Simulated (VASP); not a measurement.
# MgPd (Cmmm) in VASP: single point with PBEsol

Aim: the single point of MgPd with PBEsol.

All numbers are computed with VASP 6.6.1; they aren't measurements. Logs are shortened: lines on timing, memory, paths and dates and some standing lists are left out, and cuts for length are marked.

## Step 1: The cell of the first run

The structure is orthorhombic, space group Cmmm (No. 65). The conventional cell has a = 4.463 Å, b = 4.475 Å, c = 3.160 Å, α = 90.00°, β = 90.00°, γ = 90.00°. Mg (site symmetry mmm) has 8 Pd at 2.73 to 2.74 Å and 6 Mg at 3.16 Å within 3.6 Å. Within 3.6 Å of Pd (site symmetry mmm) lie 8 Mg at 2.73 to 2.74 Å and 6 Pd at 3.16 Å.

## Step 2: Single point, PBEsol (strain +0.0025 x Voigt [0, 0, 0, 1, 0, 0])

INCAR reads:

```
PREC = Accurate ; ENCUT = 520
EDIFF = 1E-7 ; ISMEAR = 0
SIGMA = 0.15 ; LREAL = F
LASPH = T ; NELM = 60
ALGO = Fast ; ISIF = 2
LWAVE = F ; LCHARG = T
GGA = PS ; LELF = T
LVHAR = T ; NBANDS = 13
```

KPOINTS reads:

```
regular mesh
0
Gamma
  16 16 16
```

POSCAR reads:

```
MgPd
1.0
    3.1600000000      0.0000000000      0.0000000000
    0.0000000000      3.1600000000      0.0039500000
    0.0000000000      0.0039500000      3.1600000000
Mg Pd
1 1
Direct
    0.0000000000      0.0000000000      0.0000000000
    0.5000000000      0.5000000000      0.5000000000
```

Potentials or basis: VASP PAW PBE potentials, release 64 (Mg, Pd).

Launch:

```sh
cat potpaw_PBE.64/Mg/POTCAR potpaw_PBE.64/Pd/POTCAR > POTCAR
mpirun -np 1 vasp_std > vasp.out
```

OUTCAR:

```text
PREC = Accurate
   ENCUT = 520
   EDIFF = 1E-7
   ISMEAR = 0
   LREAL = F
   LASPH = T
   NELM = 60
   ISIF = 2
   GGA = PS

 ion  position               nearest neighbor table
   1  0.000  0.000  0.000-   2 2.73   2 2.73   2 2.73   2 2.73   2 2.74   2 2.74   2 2.74   2 2.74

   2  0.500  0.500  0.500-   1 2.73   1 2.73   1 2.73   1 2.73   1 2.74   1 2.74   1 2.74   1 2.74

  LATTYP: Found a base centered orthorhombic cell.
 ALAT       =     4.4633287135
 B/A-ratio  =     1.0025031289
 C/A-ratio  =     0.7079917709

  Lattice vectors:

 A1 = (   0.0000000000,  -0.0039500000,  -3.1600000000)
 A2 = (   0.0000000000,   3.1600000000,   0.0039500000)
 A3 = (   3.1600000000,   0.0000000000,   0.0000000000)

Analysis of symmetry for initial positions (statically):
=====================================================================
 Subroutine PRICEL returns:
 Original cell was already a primitive cell.

 Routine SETGRP: Setting up the symmetry group for a
 base centered orthorhombic supercell.

 Subroutine GETGRP returns: Found  8 space group operations
 (whereof  8 operations were pure point group operations)
 out of a pool of  8 trial point group operations.

The static configuration has the point symmetry D_2h.

Analysis of symmetry for dynamics (positions and initial velocities):
=====================================================================
 Subroutine PRICEL returns:
 Original cell was already a primitive cell.

 Routine SETGRP: Setting up the symmetry group for a
 base centered orthorhombic supercell.

 Subroutine GETGRP returns: Found  8 space group operations
 (whereof  8 operations were pure point group operations)
 out of a pool of  8 trial point group operations.

The dynamic configuration has the point symmetry D_2h.

 Subroutine INISYM returns: Found  8 space group operations
 (whereof  8 operations are pure point group operations),
 and found     1 'primitive' translations

----------------------------------------------------------------------------------------

                                     Primitive cell

  volume of cell :      31.5544

  direct lattice vectors                    reciprocal lattice vectors
     3.160000000  0.000000000  0.000000000     0.316455696  0.000000000  0.000000000
     0.000000000  3.160000000  0.003950000     0.000000000  0.316456191 -0.000395570
     0.000000000  0.003950000  3.160000000     0.000000000 -0.000395570  0.316456191

  length of vectors
     3.160000000  3.160002469  3.160002469     0.316455696  0.316456438  0.316456438
[... 93 lines left out ...]
   NUPDOWN=      -1.0000    fix difference up-down
   EMIN   =  10.00;   EMAX   =-10.00  energy-range for DOS
   EFERMI =   0.00;   METHOD = LEGACY
   ISMEAR =     0;   SIGMA  =   0.15  broadening in eV -4-tet -1-fermi 0-gaus
   EFERMI_NEDOS =   21; number of points for ismear=-14 and -15
   IALGO  =     68    algorithm
   IMIX   =      4    mixing-type and parameters
     AMIX     =   0.40;   BMIX     =  1.00
     AMIX_MAG =   1.60;   BMIX_MAG =  1.00
  volume/ion in A,a.u.               =      15.78       106.47
  Fermi-wavevector in a.u.,A,eV,Ry     =   1.186083  2.241372 19.140577  1.406793
  Thomas-Fermi vector in A             =   2.322263
   LORBIT       =      0    0 simple, 1 ext, 2 COOP (PROOUT), +10 PAW based schemes
   GGA     = PS    functional components
   LHFCALC =     F    Hartree Fock is set to
   AEXX    =    0.0000 exact exchange contribution
   IVDW    =     0    specifies the selected vdW correction
   LEPSILON=     F    determine dielectric tensor
   LRPA    =     F    only Hartree local field effects (RPA)
 non-spin polarized calculation
 RMM-DIIS sequential band-by-band and
 Gauss-broadening in eV      SIGMA  =   0.15
  energy-cutoff  :      520.00
  volume of cell :       31.55
 maximum number of plane-waves:       876
 NGX is ok and might be reduce to    24
   NGX = 11   NGY = 11   NGZ = 11

 number of electron      12.0000002 magnetization

 Free energy of the ion-electron system (eV)
  ---------------------------------------------------
  ext. energy  EPLUGINS =         0.00000000
  ---------------------------------------------------
  free energy    TOTEN  =        -9.09232730 eV

  energy without entropy =       -9.08371308  energy(sigma->0) =       -9.08802019

 E-fermi :   6.6831     XC(G=0): -11.3435

 val. band max:        6.6629770844   @ k =   0.5000  -0.2500   0.2500
 cond. band min:       6.6839316494   @ k =   0.0000  -0.4375   0.1250
 fundamental gap:      0.0209545650
 Fermi energy:         6.6830583051

 k-point     1 :       0.0000    0.0000    0.0000
  band No.  band energies     occupation
      1      -0.9847      2.00000
      2       2.6198      2.00000
      3       2.6198      2.00000
      4       4.6109      2.00000
      5       4.6143      2.00000
      6       4.6177      2.00000
      7      13.6887      0.00000
      8      13.6919      0.00000
      9      13.6951      0.00000
     10      16.4827      0.00000
     11      16.4827      0.00000
     12      21.0871      0.00000
     13      26.0925      0.00000
[... 354 lines left out ...]
  band No.  band energies     occupation
      1       0.7254      2.00000
      2       2.9320      2.00000
      3       3.1573      2.00000
      4       4.0121      2.00000
      5       4.0797      2.00000
      6       4.5610      2.00000
      7       8.4510      0.00000
      8      13.5127      0.00000
      9      15.9672      0.00000
     10      16.2679      0.00000
     11      20.1411      0.00000
     12      20.9655      0.00000
     13      21.8825      0.00000

 [... further k-points ...]

------------------------ aborting loop because EDIFF is reached ----------------------------------------

  FORCE on cell =-STRESS in cart. coord.  units (eV):
  Direction    XX          YY          ZZ          XY          YZ          ZX
  --------------------------------------------------------------------------------------
  -------------------------------------------------------------------------------------
  Total       -0.3354359     -0.3355887     -0.3355887      0.0000000     -0.0321883      0.0000000
  in kB      -17.0317625    -17.0395210    -17.0395210      0.0000000     -1.6343635      0.0000000
  external PRESSURE =     -17.0369348 kB  Pullay stress =       0.0000000 kB

 VOLUME and BASIS-vectors are now :
 -----------------------------------------------------------------------------
  energy-cutoff  :      520.00
  volume of cell :       31.55
      direct lattice vectors                 reciprocal lattice vectors
     3.160000000  0.000000000  0.000000000     0.316455696  0.000000000  0.000000000
     0.000000000  3.160000000  0.003950000     0.000000000  0.316456191 -0.000395570
     0.000000000  0.003950000  3.160000000     0.000000000 -0.000395570  0.316456191

 POSITION                                       TOTAL-FORCE (eV/Angst)
 -----------------------------------------------------------------------------------
      0.00000      0.00000      0.00000         0.000000     -0.000000      0.000000
      1.58000      1.58198      1.58198         0.000000      0.000000      0.000000
 -----------------------------------------------------------------------------------
    total drift:                                0.000000     -0.000000     -0.000000

  FREE ENERGIE OF THE ION-ELECTRON SYSTEM (eV)
  ---------------------------------------------------
  free  energy   TOTEN  =        -9.0923272999 eV

  energy  without entropy=       -9.0837130755  energy(sigma->0) =       -9.08802019
```

Run time: 1.8 min. Hardware: 1 thread of Intel Xeon Platinum 8259CL at 2.50GHz (Skylake/Cascade Lake), shared host; peak memory 0.4 GiB.

Results:

| Item | Value |
| --- | --- |
| Free energy | -9.0923 eV |
| Pressure | -1.7 GPa |
| Band gap on the k mesh | zero (band 6 reaches 10.04 eV, above the bottom of band 7 at 6.37 eV) |

Caveat: the cell differs from its parent crystal (strain +0.0025 x Voigt [0, 0, 0, 1, 0, 0]); the PAW data sets were made with another functional, which shifts forces and pressure a little.
